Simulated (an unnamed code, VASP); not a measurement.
**TiNbB2 in VASP and in the unnamed code**

```
CELL_PARAMETERS angstrom
3.06645 0.00000 0.00000
0.00000 1.61817 4.26486
0.00000 -1.61817 4.26486
ATOMIC_POSITIONS crystal
Ti 0.00000 0.14414 0.14414
Nb 0.50000 0.85363 0.85363
B 0.50000 0.55888 0.55888
B 0.00000 0.44334 0.44334
```

The cell comes from a database or a generator and needn't be the stable form of this composition.

Alike in both runs: functional LDA; k mesh 6 × 6 × 6; occupations gaussian, width 0.1 eV; no spin polarisation.

The unnamed code relaxed the structure, and its values are those at the end. VASP's run is a single point on that final structure, the one shown.

|  | VASP | unnamed code |
| --- | --- | --- |
| version | VASP 6.6.1 | unnamed code |
| potentials or method | VASP PAW LDA potentials, release 64 (Ti_sv, Nb_sv, B) | scalar-relativistic, plane waves, PAW |
| plane-wave cutoff (eV) | 520 | 420 |
| valence electrons in the cell | 31 | 31 |

The unnamed code gave:

```
gap on the k mesh at the Fermi level (eV) : none
pressure (GPa)                            : -0.1
rms of the force components (eV/Å)        : 0.000
```

Q: Which values does VASP return?

A: gap on the k mesh at the Fermi level (eV): none; pressure (GPa): 0.0; rms of the force components (eV/Å): 0.006.

A gap of «none» marks a metal or a gap that the smearing closes.
